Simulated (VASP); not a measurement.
# KNaICl (P4/mmm) in VASP: single point with PBEsol

Aim: the single point of KNaICl with PBEsol.

Everything below comes from runs of VASP 6.6.1. Logs are shortened: lines on timing, memory, paths and dates and some standing lists are left out, and cuts for length are marked.

## (1) The structure

It takes space group P4/mmm (No. 123, tetragonal). Conventional cell: a = 4.510 Å, b = 4.510 Å, c = 6.819 Å, α = 90.00°, β = 90.00°, γ = 90.00°. K (site symmetry 4/mmm) is surrounded by 4 Cl at 3.19 Å and 2 I at 3.41 Å. Na (site symmetry 4/mmm) has 4 I at 3.19 Å and 2 Cl at 3.41 Å as nearest neighbours. I (site symmetry 4/mmm) has 4 Na at 3.19 Å and 2 K at 3.41 Å as nearest neighbours. Cl (site symmetry 4/mmm) has 4 K at 3.19 Å and 2 Na at 3.41 Å as nearest neighbours.

The cell comes from a database or a generator and needn't be the stable form of this composition.

## (2) Single point, PBEsol

Contents of INCAR:

```
SYSTEM = KNaICl
  ALGO = Normal
  EDIFF = 1E-6
  ENCUT = 520
  GGA = PS
  ISIF = 2
  ISMEAR = 0
  LASPH = .True.
  LCHARG = .True.
  LELF = .True.
  LREAL = .False.
  LVHAR = .True.
  LWAVE = .False.
  NBANDS = 23
  NELM = 80
  PREC = Accurate
  SIGMA = 0.05
```

Contents of KPOINTS:

```
k-points
0
Gamma
  6 6 4
  0 0 0
```

Contents of POSCAR:

```
KNaICl
1.0
    4.5104000000      0.0000000000      0.0000000000
    0.0000000000      4.5104000000      0.0000000000
    0.0000000000      0.0000000000      6.8190640000
K Na I Cl
1 1 1 1
Direct
    0.5000000000      0.5000000000      0.5000000000
    0.0000000000      0.0000000000      0.0000000000
    0.5000000000      0.5000000000      0.0000000000
    0.0000000000      0.0000000000      0.5000000000
```

Potentials or basis: VASP PAW PBE potentials, release 64 (K_sv, Na_pv, I, Cl).

Run with:

```console
> cat potpaw_PBE.64/K_sv/POTCAR potpaw_PBE.64/Na_pv/POTCAR potpaw_PBE.64/I/POTCAR potpaw_PBE.64/Cl/POTCAR > POTCAR
> mpirun -np 1 vasp_std > vasp.out
```

OUTCAR:

```text
SYSTEM = KNaICl
   EDIFF = 1E-6
   ENCUT = 520
   GGA = PS
   ISIF = 2
   ISMEAR = 0
   LASPH = .True.
   LREAL = .False.
   NELM = 80
   PREC = Accurate

 ion  position               nearest neighbor table
   1  0.500  0.500  0.500-   4 3.19   4 3.19   4 3.19   4 3.19   3 3.41   3 3.41
   2  0.000  0.000  0.000-
   3  0.500  0.500  0.000-   1 3.41   1 3.41
   4  0.000  0.000  0.500-   1 3.19   1 3.19   1 3.19   1 3.19

  LATTYP: Found a simple tetragonal cell.
 ALAT       =     4.5104000000
 C/A-ratio  =     1.5118534941

  Lattice vectors:

 A1 = (   4.5104000000,   0.0000000000,   0.0000000000)
 A2 = (   0.0000000000,   4.5104000000,   0.0000000000)
 A3 = (   0.0000000000,   0.0000000000,   6.8190640000)

Analysis of symmetry for initial positions (statically):
=====================================================================
 Subroutine PRICEL returns:
 Original cell was already a primitive cell.

 Routine SETGRP: Setting up the symmetry group for a
 simple tetragonal supercell.

 Subroutine GETGRP returns: Found 16 space group operations
 (whereof 16 operations were pure point group operations)
 out of a pool of 16 trial point group operations.

The static configuration has the point symmetry D_4h.

Analysis of symmetry for dynamics (positions and initial velocities):
=====================================================================
 Subroutine PRICEL returns:
 Original cell was already a primitive cell.

 Routine SETGRP: Setting up the symmetry group for a
 simple tetragonal supercell.

 Subroutine GETGRP returns: Found 16 space group operations
 (whereof 16 operations were pure point group operations)
 out of a pool of 16 trial point group operations.

The dynamic configuration has the point symmetry D_4h.

 Subroutine INISYM returns: Found 16 space group operations
 (whereof 16 operations are pure point group operations),
 and found     1 'primitive' translations

----------------------------------------------------------------------------------------

                                     Primitive cell

  volume of cell :     138.7250

  direct lattice vectors                    reciprocal lattice vectors
     4.510400000  0.000000000  0.000000000     0.221709826  0.000000000  0.000000000
     0.000000000  4.510400000  0.000000000     0.000000000  0.221709826  0.000000000
     0.000000000  0.000000000  6.819064000     0.000000000  0.000000000  0.146647692

  length of vectors
     4.510400000  4.510400000  6.819064000     0.221709826  0.221709826  0.146647692

  position of ions in fractional coordinates (direct lattice)
     0.500000000  0.500000000  0.500000000
     0.000000000  0.000000000  0.000000000
     0.500000000  0.500000000  0.000000000
     0.000000000  0.000000000  0.500000000

  ion indices of the primitive-cell ions
   primitive index   ion index
                 1           1
                 2           2
                 3           3
                 4           4

----------------------------------------------------------------------------------------

 KPOINTS: k-points

Automatic generation of k-mesh.
 Grid dimensions read from file:
 generate k-points for:    6    6    4

 Generating k-lattice:

  Cartesian coordinates                     Fractional coordinates (reciprocal lattice)
     0.036951638  0.000000000  0.000000000     0.166666667  0.000000000  0.000000000
     0.000000000  0.036951638  0.000000000     0.000000000  0.166666667  0.000000000
     0.000000000  0.000000000  0.036661923     0.000000000  0.000000000  0.250000000

  Length of vectors
     0.036951638  0.036951638  0.036661923

  Shift w.r.t. Gamma in fractional coordinates (k-lattice)
     0.000000000  0.000000000  0.000000000

 Subroutine IBZKPT returns following result:
 ===========================================

 Found     30 irreducible k-points:

 Following reciprocal coordinates:
            Coordinates               Weight
  0.000000  0.000000  0.000000      1.000000
  0.166667  0.000000  0.000000      4.000000
  0.333333  0.000000  0.000000      4.000000
  0.500000  0.000000  0.000000      2.000000
  0.166667  0.166667  0.000000      4.000000
  0.333333  0.166667  0.000000      8.000000
[... 16 lines left out ...]
  0.333333  0.000000  0.500000      4.000000
  0.500000  0.000000  0.500000      2.000000
 [... further k-points ...]
   k-points           NKPTS =     30   k-points in BZ     NKDIM =     30   number of bands    NBANDS=     23
   number of dos      NEDOS =    301   number of ions     NIONS =      4
   total plane-waves  NPLWV =  69984
   dimension x,y,z NGX =    36 NGY =   36 NGZ =   54
   dimension x,y,z NGXF=    72 NGYF=   72 NGZF=  108
   ions per type =               1   1   1   1
   NGX,Y,Z   is equivalent  to a cutoff of  13.27, 13.27, 13.16 a.u.
   NGXF,Y,Z  is equivalent  to a cutoff of  26.54, 26.54, 26.33 a.u.
 SYSTEM =  KNaICl
   PREC   = accura    normal or accurate (medium, high low for compatibility)
   ISTART =      0    job   : 0-new  1-cont  2-samecut
   ICHARG =      2    charge: 1-file 2-atom 10-const
   ISPIN  =      1    spin polarized calculation?
   LNONCOLLINEAR =      F non collinear calculations
   LSORBIT =      F    spin-orbit coupling
   LASPH  =      T    aspherical Exc in radial PAW
   ENCUT  =  520.0 eV  38.22 Ry    6.18 a.u.   8.39  8.39 12.68*2*pi/ulx,y,z
   NELM   =     80;   NELMIN=  2; NELMDL= -5     # of ELM steps
   EDIFF  = 0.1E-05   stopping-criterion for ELM
   LREAL  =      F    real-space projection
   EDIFFG = 0.1E-04   stopping-criterion for IOM
   NSW    =      0    number of steps for IOM
   IBRION =     -1    ionic relax: 0-MD 1-quasi-New 2-CG
   NFREE  =      0    steps in history (QN), initial steepest desc. (CG)
   ISIF   =      2    stress and relaxation
   ISYM   =      2    0-nonsym 1-usesym 2-fastsym
   POTIM  = 0.5000    time-step for ionic-motion
   TEBEG  =    0.0;   TEEND  =   0.0 temperature during run
   PSTRESS=    0.0 pullay stress
   NELECT =      30.0000    total number of electrons
   NUPDOWN=      -1.0000    fix difference up-down
   EMIN   =  10.00;   EMAX   =-10.00  energy-range for DOS
   EFERMI =   0.00;   METHOD = LEGACY
   ISMEAR =     0;   SIGMA  =   0.05  broadening in eV -4-tet -1-fermi 0-gaus
   EFERMI_NEDOS =   21; number of points for ismear=-14 and -15
   IALGO  =     38    algorithm
   IMIX   =      4    mixing-type and parameters
     AMIX     =   0.40;   BMIX     =  1.00
     AMIX_MAG =   1.60;   BMIX_MAG =  1.00
  volume/ion in A,a.u.               =      34.68       234.04
  Fermi-wavevector in a.u.,A,eV,Ry     =   0.982646  1.856931 13.137684  0.965593
  Thomas-Fermi vector in A             =   2.113744
   LORBIT       =      0    0 simple, 1 ext, 2 COOP (PROOUT), +10 PAW based schemes
   GGA     = PS    functional components
   LHFCALC =     F    Hartree Fock is set to
   AEXX    =    0.0000 exact exchange contribution
   IVDW    =     0    specifies the selected vdW correction
   LEPSILON=     F    determine dielectric tensor
   LRPA    =     F    only Hartree local field effects (RPA)
 non-spin polarized calculation
 Gauss-broadening in eV      SIGMA  =   0.05
  energy-cutoff  :      520.00
  volume of cell :      138.73
 maximum number of plane-waves:      3757
 NGX is ok and might be reduce to    36
   NGX = 17   NGY = 17   NGZ = 25

 number of electron      29.9999981 magnetization

 Free energy of the ion-electron system (eV)
  ---------------------------------------------------
  ext. energy  EPLUGINS =         0.00000000
  ---------------------------------------------------
  free energy    TOTEN  =       -12.50171185 eV

  energy without entropy =      -12.50171185  energy(sigma->0) =      -12.50171185

 E-fermi :  -0.5164     XC(G=0):  -7.5058

 val. band max:       -0.8380878124   @ k =   0.5000   0.0000   0.0000
 cond. band min:       3.0559973543   @ k =   0.0000   0.0000   0.0000
 fundamental gap:      3.8940851668
 Fermi energy:        -0.5163820389

 k-point     1 :       0.0000    0.0000    0.0000
  band No.  band energies     occupation
      1     -28.3982      2.00000
      2     -22.9384      2.00000
      3     -22.9384      2.00000
      4     -22.9360      2.00000
      5     -13.0592      2.00000
      6     -12.0485      2.00000
[... 15 lines left out ...]
     22       7.6319      0.00000
     23       7.8621      0.00000

 k-point     2 :       0.1667    0.0000    0.0000
  band No.  band energies     occupation
      1     -28.3974      2.00000
      2     -22.9393      2.00000
      3     -22.9383      2.00000
      4     -22.9360      2.00000
      5     -13.1040      2.00000
      6     -12.0465      2.00000
[... 15 lines left out ...]
     22       7.8020      0.00000
     23       8.0074      0.00000

 k-point     3 :       0.3333    0.0000    0.0000
  band No.  band energies     occupation
      1     -28.3959      2.00000
      2     -22.9411      2.00000
      3     -22.9379      2.00000
      4     -22.9359      2.00000
      5     -13.1843      2.00000
      6     -12.0425      2.00000
[... 15 lines left out ...]
     22       7.8697      0.00000
     23       7.8781      0.00000

 k-point     4 :       0.5000    0.0000    0.0000
  band No.  band energies     occupation
      1     -28.3951      2.00000
      2     -22.9420      2.00000
      3     -22.9378      2.00000
      4     -22.9358      2.00000
      5     -13.2209      2.00000
      6     -12.0405      2.00000
[... 15 lines left out ...]
     22       7.8625      0.00000
     23       7.9393      0.00000

 k-point     5 :       0.1667    0.1667    0.0000
  band No.  band energies     occupation
      1     -28.3967      2.00000
      2     -22.9392      2.00000
      3     -22.9391      2.00000
      4     -22.9359      2.00000
      5     -13.1217      2.00000
      6     -12.0446      2.00000
[... 434 lines left out ...]
 k-point    22 :       0.1667    0.0000    0.5000
  band No.  band energies     occupation
      1     -28.3974      2.00000
      2     -22.9393      2.00000
      3     -22.9383      2.00000
      4     -22.9360      2.00000
      5     -13.1010      2.00000
      6     -12.1988      2.00000
[... 15 lines left out ...]
     22       8.2394      0.00000
     23       8.2495      0.00000

 k-point    23 :       0.3333    0.0000    0.5000
  band No.  band energies     occupation
      1     -28.3959      2.00000
      2     -22.9411      2.00000
      3     -22.9379      2.00000
      4     -22.9359      2.00000
      5     -13.1824      2.00000
      6     -12.1825      2.00000
[... 15 lines left out ...]
     22       8.0605      0.00000
     23       8.4936      0.00000

 k-point    24 :       0.5000    0.0000    0.5000
  band No.  band energies     occupation
      1     -28.3951      2.00000
      2     -22.9420      2.00000
      3     -22.9378      2.00000
      4     -22.9359      2.00000
      5     -13.2195      2.00000
      6     -12.1746      2.00000
[... 15 lines left out ...]
     22       8.3769      0.00000
     23       8.7423      0.00000

 [... further k-points ...]
[... 5 lines left out ...]
  --------------------------------------------------------------------------------------
  -------------------------------------------------------------------------------------
  Total       -0.7565554     -0.7565554     -0.6059000      0.0000000      0.0000000      0.0000000
  in kB       -8.7376859     -8.7376859     -6.9977217      0.0000000      0.0000000      0.0000000
  external PRESSURE =      -8.1576978 kB  Pullay stress =       0.0000000 kB

 VOLUME and BASIS-vectors are now :
 -----------------------------------------------------------------------------
  energy-cutoff  :      520.00
  volume of cell :      138.73
      direct lattice vectors                 reciprocal lattice vectors
     4.510400000  0.000000000  0.000000000     0.221709826  0.000000000  0.000000000
     0.000000000  4.510400000  0.000000000     0.000000000  0.221709826  0.000000000
     0.000000000  0.000000000  6.819064000     0.000000000  0.000000000  0.146647692

 POSITION                                       TOTAL-FORCE (eV/Angst)
 -----------------------------------------------------------------------------------
      2.25520      2.25520      3.40953         0.000000      0.000000      0.000000
      0.00000      0.00000      0.00000         0.000000      0.000000      0.000000
      2.25520      2.25520      0.00000         0.000000      0.000000      0.000000
      0.00000      0.00000      3.40953         0.000000      0.000000      0.000000
 -----------------------------------------------------------------------------------
    total drift:                                0.000000      0.000000      0.000000

  FREE ENERGIE OF THE ION-ELECTRON SYSTEM (eV)
  ---------------------------------------------------
  free  energy   TOTEN  =       -12.5017118468 eV

  energy  without entropy=      -12.5017118468  energy(sigma->0) =      -12.50171185
```

Wall time 54 s (1 thread of Intel Xeon 6975P-C, shared host); peak memory 0.31 GiB.

What came out:

```
Free energy            : -12.5017 eV
Pressure               : -0.8 GPa
Band gap on the k mesh : 3.89 eV, indirect (least direct gap 3.92 eV)
```

Caveat: the PAW data sets were made with another functional, which shifts forces and pressure a little; spin-orbit coupling is left out, which moves the levels of the heavy elements. A k mesh can miss the band edges.
